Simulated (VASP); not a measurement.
# TiSi2: Si into a neighbouring Si vacancy, part 2 of 2

Wanted: the minimum-energy path in TiSi2 for this move: Si into a neighbouring Si vacancy. The start is a computed cell from the Materials Project.

VASP 6.6.1; PBEsol; plane waves and PAW (Ti, Si).

So far. Step 3 (Relax the start): The run ended after 8 ionic steps, 0.136 eV below its first step, once the forces on the free atoms met EDIFFG = -0.05. Step 4 (Relax the end): The run ended after 8 ionic steps, 0.158 eV below its first step, once the forces on the free atoms met EDIFFG = -0.05.

**5. Nudged elastic band**

Images on a straight line between the ends relax across the path, while springs keep them spaced along it.

The input, INCAR:

```
SYSTEM = Ti8Si15
PREC = Normal
ENCUT = 280
EDIFF = 1E-05
NELM = 120
ISMEAR = 1
SIGMA = 0.15
LREAL = Auto
ALGO = Fast
GGA = PS
NBANDS = 69
LASPH = .TRUE.
LWAVE = .FALSE.
LCHARG = .FALSE.
IMAGES = 3
SPRING = -5
IBRION = 3
POTIM = 0.15
NSW = 60
EDIFFG = -0.05
ISYM = 0
ISIF = 0
SMASS = 1
```

The input, POSCAR:

```
Ti8Si15
1.0
    0.0000000000      4.0793105286      4.2750034152
    4.7476752702      0.0000000000      8.5500068304
    4.7476752702      8.1586210572      0.0000000000
Ti Si
8 15
Direct
    0.7516409260      0.3732677383      0.3757601737
    0.7484194737      0.3769269719      0.8742384108
    0.7471314142      0.8749300316      0.3741193046
    0.7512577182      0.8747066478      0.8747488257
    0.5014368682      0.2482517641      0.2471219898
    0.4990228559      0.2496372787      0.7515701351
    0.4944198398      0.7538255482      0.2507954519
    0.5036043444      0.7480643115      0.7496521147
    0.4104310551      0.0445487220      0.7053824487
    0.4138478970      0.5434522304      0.2061614137
    0.4139206787      0.5425653275      0.7067805764
    0.0937035905      0.2033214567      0.0463765699
    0.0894923138      0.2033417411      0.5369974939
    0.0752084473      0.7141126499      0.0450909605
    0.0853923159      0.7068090833      0.5430683569
    0.1665350595      0.4157647565      0.0828715273
    0.1692047870      0.4147097744      0.5804596529
    0.1586593663      0.9208886277      0.0826099636
    0.1615297065      0.9201063336      0.5799331393
    0.8370829629      0.0787459600      0.4195514186
    0.8422193252      0.0819200755      0.9182550191
    0.8351872463      0.5819823290      0.4186729385
    0.8374308287      0.5811248702      0.9186351253
```

The input, KPOINTS:

```
Automatic mesh
0
Gamma
5 5 5
0 0 0
```

The input, 00/POSCAR:

```
Ti8Si15
1.0
    0.0000000000      4.0793105286      4.2750034152
    4.7476752702      0.0000000000      8.5500068304
    4.7476752702      8.1586210572      0.0000000000
Ti Si
8 15
Direct
    0.7516409260      0.3732677383      0.3757601737
    0.7484194737      0.3769269719      0.8742384108
    0.7471314142      0.8749300316      0.3741193046
    0.7512577182      0.8747066478      0.8747488257
    0.5014368682      0.2482517641      0.2471219898
    0.4990228559      0.2496372787      0.7515701351
    0.4944198398      0.7538255482      0.2507954519
    0.5036043444      0.7480643115      0.7496521147
    0.4104310551      0.0445487220      0.7053824487
    0.4138478970      0.5434522304      0.2061614137
    0.4139206787      0.5425653275      0.7067805764
    0.0937035905      0.2033214567      0.0463765699
    0.0894923138      0.2033417411      0.5369974939
    0.0752084473      0.7141126499      0.0450909605
    0.0853923159      0.7068090833      0.5430683569
    0.1665350595      0.4157647565      0.0828715273
    0.1692047870      0.4147097744      0.5804596529
    0.1586593663      0.9208886277      0.0826099636
    0.1615297065      0.9201063336      0.5799331393
    0.8370829629      0.0787459600      0.4195514186
    0.8422193252      0.0819200755      0.9182550191
    0.8351872463      0.5819823290      0.4186729385
    0.8374308287      0.5811248702      0.9186351253
```

The input, 01/POSCAR:

```
Ti8Si15
1.0
    0.0000000000      4.0793105286      4.2750034152
    4.7476752702      0.0000000000      8.5500068304
    4.7476752702      8.1586210572      0.0000000000
Ti Si
8 15
Direct
    0.7499644962      0.3740799195      0.3758367908
    0.7499340002      0.3753209170      0.8743328231
    0.7476629381      0.8749013818      0.3741833156
    0.7501500349      0.8751175908      0.8756895592
    0.5004556846      0.2486426986      0.2479943950
    0.4994320292      0.2497167917      0.7516162112
    0.4958317797      0.7522720140      0.2510172387
    0.5019225480      0.7488173815      0.7497237727
    0.4106033931      0.0448945149      0.7054697951
    0.4130706500      0.5434478650      0.2064788389
    0.4136177658      0.5426020674      0.7069211803
    0.0928099218      0.2034222772      0.0454789753
    0.0887602855      0.2036393155      0.5391644522
    0.0768106889      0.7128531624      0.0445250013
    0.0839083601      0.7075822423      0.5436428847
    0.1681074362      0.4145833947      0.0822543598
    0.1677134192      0.4154757448      0.5809525375
    0.1576244931      0.9210003109      0.0817850999
    0.1606341053      0.9205741264      0.5823266867
    0.8373264190      0.0790997674      0.4197443731
    0.7334970990      0.0720283716      0.9904603546
    0.8349182953      0.5819952934      0.4187522233
    0.8365798722      0.5811482812      0.9189444025
```

The input, 02/POSCAR:

```
Ti8Si15
1.0
    0.0000000000      4.0793105286      4.2750034152
    4.7476752702      0.0000000000      8.5500068304
    4.7476752702      8.1586210572      0.0000000000
Ti Si
8 15
Direct
    0.7482880664      0.3748921006      0.3759134078
    0.7514485268      0.3737148621      0.8744272354
    0.7481944620      0.8748727319      0.3742473266
    0.7490423516      0.8755285338      0.8766302926
    0.4994745010      0.2490336332      0.2488668002
    0.4998412024      0.2497963047      0.7516622872
    0.4972437196      0.7507184797      0.2512390254
    0.5002407516      0.7495704515      0.7497954307
    0.4107757310      0.0452403078      0.7055571415
    0.4122934030      0.5434434996      0.2067962642
    0.4133148529      0.5426388073      0.7070617842
    0.0919162531      0.2035230976      0.0445813806
    0.0880282572      0.2039368898      0.5413314106
    0.0784129305      0.7115936749      0.0439590422
    0.0824244043      0.7083554014      0.5442174126
    0.1696798128      0.4134020328      0.0816371922
    0.1662220515      0.4162417152      0.5814454221
    0.1565896198      0.9211119940      0.0809602363
    0.1597385042      0.9210419192      0.5847202341
    0.8375698751      0.0794535748      0.4199373276
    0.6247748729      0.0621366678      1.0626656902
    0.8346493442      0.5820082579      0.4188315082
    0.8357289156      0.5811716923      0.9192536796
```

The input, 03/POSCAR:

```
Ti8Si15
1.0
    0.0000000000      4.0793105286      4.2750034152
    4.7476752702      0.0000000000      8.5500068304
    4.7476752702      8.1586210572      0.0000000000
Ti Si
8 15
Direct
    0.7466116367      0.3757042818      0.3759900248
    0.7529630533      0.3721088071      0.8745216477
    0.7487259860      0.8748440820      0.3743113376
    0.7479346682      0.8759394768      0.8775710260
    0.4984933175      0.2494245677      0.2497392053
    0.5002503756      0.2498758178      0.7517083632
    0.4986556594      0.7491649455      0.2514608122
    0.4985589552      0.7503235215      0.7498670886
    0.4109480690      0.0455861008      0.7056444880
    0.4115161561      0.5434391342      0.2071136894
    0.4130119399      0.5426755472      0.7072023880
    0.0910225843      0.2036239180      0.0436837860
    0.0872962288      0.2042344642      0.5434983689
    0.0800151721      0.7103341874      0.0433930831
    0.0809404485      0.7091285604      0.5447919404
    0.1712521894      0.4122206710      0.0810200247
    0.1647306838      0.4170076856      0.5819383066
    0.1555547466      0.9212236772      0.0801353726
    0.1588429030      0.9215097119      0.5871137815
    0.8378133312      0.0798073821      0.4201302821
    0.5160526468      0.0522449639      1.1348710258
    0.8343803932      0.5820212224      0.4189107930
    0.8348779591      0.5811951033      0.9195629568
```

The input, 04/POSCAR:

```
Ti8Si15
1.0
    0.0000000000      4.0793105286      4.2750034152
    4.7476752702      0.0000000000      8.5500068304
    4.7476752702      8.1586210572      0.0000000000
Ti Si
8 15
Direct
    0.7449352069      0.3765164630      0.3760666419
    0.7544775798      0.3705027522      0.8746160600
    0.7492575099      0.8748154322      0.3743753486
    0.7468269849      0.8763504198      0.8785117595
    0.4975121339      0.2498155022      0.2506116105
    0.5006595489      0.2499553308      0.7517544393
    0.5000675993      0.7476114113      0.2516825989
    0.4968771588      0.7510765915      0.7499387466
    0.4111204070      0.0459318937      0.7057318344
    0.4107389091      0.5434347688      0.2074311146
    0.4127090270      0.5427122871      0.7073429919
    0.0901289156      0.2037247385      0.0427861914
    0.0865642005      0.2045320386      0.5456653272
    0.0816174137      0.7090746999      0.0428271239
    0.0794564927      0.7099017194      0.5453664682
    0.1728245661      0.4110393092      0.0804028572
    0.1632393160      0.4177736560      0.5824311912
    0.1545198734      0.9213353604      0.0793105089
    0.1579473018      0.9219775047      0.5895073289
    0.8380567873      0.0801611895      0.4203232366
    0.4073304206      0.0423532600      1.2070763613
    0.8341114422      0.5820341868      0.4189900778
    0.8340270026      0.5812185143      0.9198722340
```

PAW data sets: Ti and Si (PBE family, release 64).

The run is started by

```bash
> mpirun -np 3 vasp_std
```

Run time: 61 min. Hardware: 3 MPI ranks of AMD EPYC 9R45, shared host; peak memory 1.3 GiB; 2.8 h of CPU time.

Images along the path:

| image | path (A) | energy (eV) | Si21: x, y, z (Å) |
| --- | --- | --- | --- |
| 0 | 0.000 | 0.0000 | 4.749, 10.927, 4.301 |
| 1 | 0.702 | 0.3775 | 5.089, 11.012, 3.780 |
| 2 | 1.404 | 0.6946 | 5.342, 11.217, 3.202 |
| 3 | 2.106 | 0.3801 | 5.594, 11.423, 2.625 |
| 4 | 2.808 | -0.0001 | 5.932, 11.510, 2.103 |

This step gave:

| Quantity | Value |
| --- | --- |
| electronic cycles | 181 |
| path length (all atoms, rigid shifts included) | 2.808 Å |
| barrier | 0.6946 eV |
| barrier in the reverse direction | 0.6947 eV |
| barrier from a spline through the images | 0.6946 eV |
| reaction energy | -1.06e-4 eV |

What the program prints for this run, and its count of cycles, belong to image 1; the force that counts for the threshold is the band's, across the path.

**6. Results**

```json
{
  "hop": "Si into a neighbouring Si vacancy",
  "barrier": "0.695 eV",
  "barrier in the reverse direction": "0.695 eV",
  "barrier from a spline through the images": "0.695 eV",
  "reaction energy": "-1.1e-4 eV",
  "path length (all atoms, rigid shifts included)": "2.81 Å"
}
```

**Reading.** The barrier is 0.69 eV forwards and 0.69 eV backwards. With an attempt frequency of 10¹³ per second, taken as a typical value, this barrier gives about 10^1 hops a second at 300 K. Both ends are alike and an image sits at the midpoint, which is the saddle if the path is symmetric. The band met its force threshold after 39 steps. Cell and mesh are small and were not tested. The band started on a straight line, so other routes may lie lower.

[Lines on the potential files, build, host, timing and source positions are cut from VASP's logs without a mark.]

[Logs are printed without paths, hosts, clocks, repeated set-up lines and the standing remarks that a program may print on its own settings, such as how far it seeks lower states.]

[Hosts, paths, dates, database ids (printed as entryN), source tags and the programs' standing remarks are cut or masked in the printed files.]

[Runs that stopped without an error message from VASP are left out.]
